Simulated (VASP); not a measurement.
# YZn (Pm-3m) in VASP: notebook

Runs on YZn. Level: PBEsol. Tasks: single point.

All numbers are computed with VASP 6.6.1; they aren't measurements. Logs are shortened: lines on timing, memory, paths and dates and some standing lists are left out, and cuts for length are marked.

## Step 1: The cell of the first run

The structure is cubic, space group Pm-3m (No. 221). The conventional cell has a = 3.437 Å, b = 3.437 Å, c = 3.437 Å, α = 90.00°, β = 90.00°, γ = 90.00°. Within 3.9 Å of Y (site symmetry m-3m) lie 8 Zn at 2.98 Å and 6 Y at 3.44 Å. Within 3.9 Å of Zn (site symmetry m-3m) lie 8 Y at 2.98 Å and 6 Zn at 3.44 Å.

## Step 2: Single point, PBEsol

INCAR reads:

```
PREC = Accurate ; ENCUT = 520
EDIFF = 1E-7 ; ISMEAR = -1
SIGMA = 0.05 ; LREAL = False
LASPH = True ; NELM = 100
ALGO = Normal ; ISIF = 2
LWAVE = False ; LCHARG = False
GGA = PS ; NBANDS = 18
```

KPOINTS reads:

```
regular mesh
0
Gamma
  7 7 7
```

POSCAR reads:

```
YZn
1.0
    3.4371422092      0.0000000000      0.0000000000
    0.0000000000      3.4371422092      0.0000000000
    0.0000000000      0.0000000000      3.4371422092
Y Zn
1 1
Direct
    0.0000000000      0.0000000000      0.0000000000
    0.5000000000      0.5000000000      0.5000000000
```

Potentials or basis: VASP PAW PBE potentials, release 64 (Y_sv, Zn).

Launch:

```sh
> cat potpaw_PBE.64/Y_sv/POTCAR potpaw_PBE.64/Zn/POTCAR > POTCAR
> mpirun -np 1 vasp_std > vasp.out
```

OUTCAR:

```text
PREC = Accurate
   ENCUT = 520
   EDIFF = 1E-7
   ISMEAR = -1
   LREAL = False
   LASPH = True
   NELM = 100
   ISIF = 2
   GGA = PS

 ion  position               nearest neighbor table
   1  0.000  0.000  0.000-   2 2.98   2 2.98   2 2.98   2 2.98   2 2.98   2 2.98   2 2.98   2 2.98

   2  0.500  0.500  0.500-   1 2.98   1 2.98   1 2.98   1 2.98   1 2.98   1 2.98   1 2.98   1 2.98

  LATTYP: Found a simple cubic cell.
 ALAT       =     3.4371422092

  Lattice vectors:

 A1 = (   3.4371422092,   0.0000000000,   0.0000000000)
 A2 = (   0.0000000000,   3.4371422092,   0.0000000000)
 A3 = (   0.0000000000,   0.0000000000,   3.4371422092)

Analysis of symmetry for initial positions (statically):
=====================================================================
 Subroutine PRICEL returns:
 Original cell was already a primitive cell.

 Routine SETGRP: Setting up the symmetry group for a
 simple cubic supercell.

 Subroutine GETGRP returns: Found 48 space group operations
 (whereof 48 operations were pure point group operations)
 out of a pool of 48 trial point group operations.

The static configuration has the point symmetry O_h .

Analysis of symmetry for dynamics (positions and initial velocities):
=====================================================================
 Subroutine PRICEL returns:
 Original cell was already a primitive cell.

 Routine SETGRP: Setting up the symmetry group for a
 simple cubic supercell.

 Subroutine GETGRP returns: Found 48 space group operations
 (whereof 48 operations were pure point group operations)
 out of a pool of 48 trial point group operations.

The dynamic configuration has the point symmetry O_h .

 Subroutine INISYM returns: Found 48 space group operations
 (whereof 48 operations are pure point group operations),
 and found     1 'primitive' translations

----------------------------------------------------------------------------------------

                                     Primitive cell

  volume of cell :      40.6062

  direct lattice vectors                    reciprocal lattice vectors
     3.437142209  0.000000000  0.000000000     0.290939373  0.000000000  0.000000000
     0.000000000  3.437142209  0.000000000     0.000000000  0.290939373  0.000000000
     0.000000000  0.000000000  3.437142209     0.000000000  0.000000000  0.290939373

  length of vectors
     3.437142209  3.437142209  3.437142209     0.290939373  0.290939373  0.290939373

  position of ions in fractional coordinates (direct lattice)
     0.000000000  0.000000000  0.000000000
     0.500000000  0.500000000  0.500000000

  ion indices of the primitive-cell ions
   primitive index   ion index
                 1           1
                 2           2

----------------------------------------------------------------------------------------

 KPOINTS: regular mesh

Automatic generation of k-mesh.
 Grid dimensions read from file:
 generate k-points for:    7    7    7

 Generating k-lattice:

  Cartesian coordinates                     Fractional coordinates (reciprocal lattice)
     0.041562768  0.000000000  0.000000000     0.142857143  0.000000000  0.000000000
     0.000000000  0.041562768  0.000000000     0.000000000  0.142857143  0.000000000
     0.000000000  0.000000000  0.041562768     0.000000000  0.000000000  0.142857143

  Length of vectors
     0.041562768  0.041562768  0.041562768

  Shift w.r.t. Gamma in fractional coordinates (k-lattice)
     0.000000000  0.000000000  0.000000000

 Subroutine IBZKPT returns following result:
 ===========================================

 Found     20 irreducible k-points:

 Following reciprocal coordinates:
            Coordinates               Weight
  0.000000  0.000000  0.000000      1.000000
  0.142857  0.000000  0.000000      6.000000
  0.285714  0.000000  0.000000      6.000000
  0.428571  0.000000  0.000000      6.000000
  0.142857  0.142857  0.000000     12.000000
  0.285714  0.142857  0.000000     24.000000
[... 12 lines left out ...]
  0.428571  0.428571  0.285714     24.000000
  0.428571  0.428571  0.428571      8.000000
   k-points           NKPTS =     20   k-points in BZ     NKDIM =     20   number of bands    NBANDS=     18
   number of dos      NEDOS =    301   number of ions     NIONS =      2
   total plane-waves  NPLWV =  21952
   dimension x,y,z NGX =    28 NGY =   28 NGZ =   28
   dimension x,y,z NGXF=    56 NGYF=   56 NGZF=   56
   ions per type =               1   1
   NGX,Y,Z   is equivalent  to a cutoff of  13.54, 13.54, 13.54 a.u.
   NGXF,Y,Z  is equivalent  to a cutoff of  27.09, 27.09, 27.09 a.u.
 SYSTEM =  unknown system
   PREC   = accura    normal or accurate (medium, high low for compatibility)
   ISTART =      0    job   : 0-new  1-cont  2-samecut
   ICHARG =      2    charge: 1-file 2-atom 10-const
   ISPIN  =      1    spin polarized calculation?
   LNONCOLLINEAR =      F non collinear calculations
   LSORBIT =      F    spin-orbit coupling
   LASPH  =      T    aspherical Exc in radial PAW
   ENCUT  =  520.0 eV  38.22 Ry    6.18 a.u.   6.39  6.39  6.39*2*pi/ulx,y,z
   NELM   =    100;   NELMIN=  2; NELMDL= -5     # of ELM steps
   EDIFF  = 0.1E-06   stopping-criterion for ELM
   LREAL  =      F    real-space projection
   EDIFFG = 0.1E-05   stopping-criterion for IOM
   NSW    =      0    number of steps for IOM
   IBRION =     -1    ionic relax: 0-MD 1-quasi-New 2-CG
   NFREE  =      0    steps in history (QN), initial steepest desc. (CG)
   ISIF   =      2    stress and relaxation
   ISYM   =      2    0-nonsym 1-usesym 2-fastsym
   POTIM  = 0.5000    time-step for ionic-motion
   TEBEG  =    0.0;   TEEND  =   0.0 temperature during run
   PSTRESS=    0.0 pullay stress
   NELECT =      23.0000    total number of electrons
   NUPDOWN=      -1.0000    fix difference up-down
   EMIN   =  10.00;   EMAX   =-10.00  energy-range for DOS
   EFERMI =   0.00;   METHOD = LEGACY
   ISMEAR =    -1;   SIGMA  =   0.05  broadening in eV -4-tet -1-fermi 0-gaus
   EFERMI_NEDOS =   21; number of points for ismear=-14 and -15
   IALGO  =     38    algorithm
   IMIX   =      4    mixing-type and parameters
     AMIX     =   0.40;   BMIX     =  1.00
     AMIX_MAG =   1.60;   BMIX_MAG =  1.00
  volume/ion in A,a.u.               =      20.30       137.01
  Fermi-wavevector in a.u.,A,eV,Ry     =   1.354524  2.559679 24.963078  1.834734
  Thomas-Fermi vector in A             =   2.481688
   LORBIT       =      0    0 simple, 1 ext, 2 COOP (PROOUT), +10 PAW based schemes
   GGA     = PS    functional components
   LHFCALC =     F    Hartree Fock is set to
   AEXX    =    0.0000 exact exchange contribution
   IVDW    =     0    specifies the selected vdW correction
   LEPSILON=     F    determine dielectric tensor
   LRPA    =     F    only Hartree local field effects (RPA)
 non-spin polarized calculation
  energy-cutoff  :      520.00
  volume of cell :       40.61
 maximum number of plane-waves:      1105
 NGX is ok and might be reduce to    28
   NGX = 13   NGY = 13   NGZ = 13

 number of electron      22.9999992 magnetization

 Free energy of the ion-electron system (eV)
  ---------------------------------------------------
  ext. energy  EPLUGINS =         0.00000000
  ---------------------------------------------------
  free energy    TOTEN  =        -9.09766217 eV

  energy without entropy =       -9.07926923  energy(sigma->0) =       -9.08846570

 E-fermi :   3.6454     XC(G=0): -11.0138

 val. band max:        3.6329422207   @ k =   0.1429   0.0000   0.0000
 cond. band min:       3.6554967572   @ k =   0.4286   0.4286   0.0000
 fundamental gap:      0.0225545365
 Fermi energy:         3.6454307284

 k-point     1 :       0.0000    0.0000    0.0000
  band No.  band energies     occupation
      1     -38.6267      2.00000
      2     -18.4759      2.00000
      3     -18.4759      2.00000
      4     -18.4759      2.00000
      5      -3.7721      2.00000
      6      -3.6048      2.00000
[... 10 lines left out ...]
     17       8.8476      0.00000
     18       8.8476      0.00000

 k-point     2 :       0.1429    0.0000    0.0000
  band No.  band energies     occupation
      1     -38.6191      2.00000
      2     -18.5773      2.00000
      3     -18.4676      2.00000
      4     -18.4676      2.00000
      5      -3.5871      2.00000
      6      -3.5603      2.00000
[... 10 lines left out ...]
     17      10.4466      0.00000
     18      10.4466      0.00000

 k-point     3 :       0.2857    0.0000    0.0000
  band No.  band energies     occupation
      1     -38.6021      2.00000
      2     -18.7972      2.00000
      3     -18.4488      2.00000
      4     -18.4488      2.00000
      5      -3.5473      2.00000
      6      -3.4552      2.00000
[... 10 lines left out ...]
     17      12.3017      0.00000
     18      12.3017      0.00000

 k-point     4 :       0.4286    0.0000    0.0000
  band No.  band energies     occupation
      1     -38.5884      2.00000
      2     -18.9664      2.00000
      3     -18.4336      2.00000
      4     -18.4336      2.00000
      5      -3.5152      2.00000
      6      -3.3763      2.00000
[... 291 lines left out ...]
      4     -18.6858      2.00000
      5      -3.5094      2.00000
      6      -3.4342      2.00000
[... 10 lines left out ...]
     17      10.7189      0.00000
     18      13.3860      0.00000

 k-point    19 :       0.4286    0.4286    0.2857
  band No.  band energies     occupation
      1     -38.5292      2.00000
      2     -18.8456      2.00000
      3     -18.8425      2.00000
      4     -18.6710      2.00000
      5      -3.5033      2.00000
      6      -3.4452      2.00000
[... 10 lines left out ...]
     17      10.6378      0.00000
     18      12.4053      0.00000

 k-point    20 :       0.4286    0.4286    0.4286
  band No.  band energies     occupation
      1     -38.5164      2.00000
      2     -18.8240      2.00000
      3     -18.8207      2.00000
      4     -18.8207      2.00000
      5      -3.4644      2.00000
      6      -3.4396      2.00000
[... 10 lines left out ...]
     17      11.3017      0.00000
     18      11.3017      0.00000

------------------------ aborting loop because EDIFF is reached ----------------------------------------

  FORCE on cell =-STRESS in cart. coord.  units (eV):
  Direction    XX          YY          ZZ          XY          YZ          ZX
  --------------------------------------------------------------------------------------
  -------------------------------------------------------------------------------------
  Total        1.3696792      1.3696792      1.3696792     -0.0000000     -0.0000000      0.0000000
  in kB       54.0426891     54.0426891     54.0426891     -0.0000000     -0.0000000      0.0000000
  external PRESSURE =      54.0426891 kB  Pullay stress =       0.0000000 kB

 VOLUME and BASIS-vectors are now :
 -----------------------------------------------------------------------------
  energy-cutoff  :      520.00
  volume of cell :       40.61
      direct lattice vectors                 reciprocal lattice vectors
     3.437142209  0.000000000  0.000000000     0.290939373  0.000000000  0.000000000
     0.000000000  3.437142209  0.000000000     0.000000000  0.290939373  0.000000000
     0.000000000  0.000000000  3.437142209     0.000000000  0.000000000  0.290939373

 POSITION                                       TOTAL-FORCE (eV/Angst)
 -----------------------------------------------------------------------------------
      0.00000      0.00000      0.00000         0.000000      0.000000      0.000000
      1.71857      1.71857      1.71857         0.000000      0.000000      0.000000
 -----------------------------------------------------------------------------------
    total drift:                                0.000000      0.000000      0.000000

  FREE ENERGIE OF THE ION-ELECTRON SYSTEM (eV)
  ---------------------------------------------------
  free  energy   TOTEN  =        -9.0976621728 eV

  energy  without entropy=       -9.0792692331  energy(sigma->0) =       -9.08846570
```

Wall time 13 s (1 thread of Intel Xeon Platinum 8488C (Sapphire Rapids), shared host); peak memory 0.17 GiB.

What came out:

```yaml
Free_energy: -9.0977 eV
Pressure: 5.4 GPa
Band_gap_on_the_k_mesh: zero (an odd number of electrons rules out a gap without spin polarisation)
```

Caveat: the cell stands under pressure; the PAW data sets were made with another functional, which shifts forces and pressure a little.

(Continued in part 2 of 2.)

The gap in the log of VASP goes by the Fermi energy; the results here count the filled bands.